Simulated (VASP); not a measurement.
Write the native input for VASP 6.6.1 that does the following.

```
Task                   : single point
Functional             : revPBE
Potentials or basis    : VASP PAW PBE potentials, release 64 (Cs_sv, Pd, F)
Cutoff                 : 520 eV
k mesh                 : 5 × 5 × 5
Occupations            : gaussian, width 0.01 eV
Spin                   : no spin polarisation
Further INCAR settings : ALGO = Normal; EDIFF = 1e-06; NBANDS = 45
```

The structure of Cs2PdF6 lies in POSCAR:

```
Cs2PdF6
6.1904
    0.002511630912      0.704065811579      0.710137309382
    0.741908438873     -0.013089945722      0.725738886017
    0.740370896873      0.718130007754     -0.011552403722
Cs Pd F
2 1 6
Direct
    0.7500000000      0.7500000000      0.7500000000
    0.2500000000      0.2500000000      0.2500000000
    0.0000000000      0.0000000000      0.0000000000
    0.7900000000      0.7900000000      0.2100000000
    0.2100000000      0.2100000000      0.7900000000
    0.7900000000      0.2100000000      0.7900000000
    0.2100000000      0.7900000000      0.7900000000
    0.2100000000      0.7900000000      0.2100000000
    0.7900000000      0.2100000000      0.2100000000
```

The cell isn't the ideal one: cell strained at random at fixed volume.

One way to write it, as run:

INCAR

```
ALGO = Normal
EDIFF = 1E-6
ENCUT = 520
GGA = RE
ISIF = 2
ISMEAR = 0
LASPH = True
LCHARG = False
LREAL = False
LWAVE = False
NBANDS = 45
NELM = 60
PREC = Accurate
SIGMA = 0.01
```

KPOINTS

```
k-points
0
Gamma
  5 5 5
```

Potentials or basis: VASP PAW PBE potentials, release 64 (Cs_sv, Pd, F).

Run with:

```console
$ cat potpaw_PBE.64/Cs_sv/POTCAR potpaw_PBE.64/Pd/POTCAR potpaw_PBE.64/F/POTCAR > POTCAR
$ mpirun -np 1 vasp_std > vasp.out
```

Results of the run:

| Item | Value |
| --- | --- |
| Pressure | 7.1 GPa |
| Largest force | 1.945 eV/Å |
| Band gap on the k mesh | 2.34 eV, indirect (least direct gap 2.48 eV) |

Caveat: the PAW data sets were made with another functional, which shifts forces and pressure a little; spin-orbit coupling is left out, which moves the levels of the heavy elements; an odd mesh through Γ misses points on the zone boundary, where band edges often lie.

Wall time 8.1 min on 1 thread of Intel(R) Xeon(R) Platinum 8375C CPU @ 2.90GHz (Ice Lake), on a shared host, peak memory 0.6 GiB.
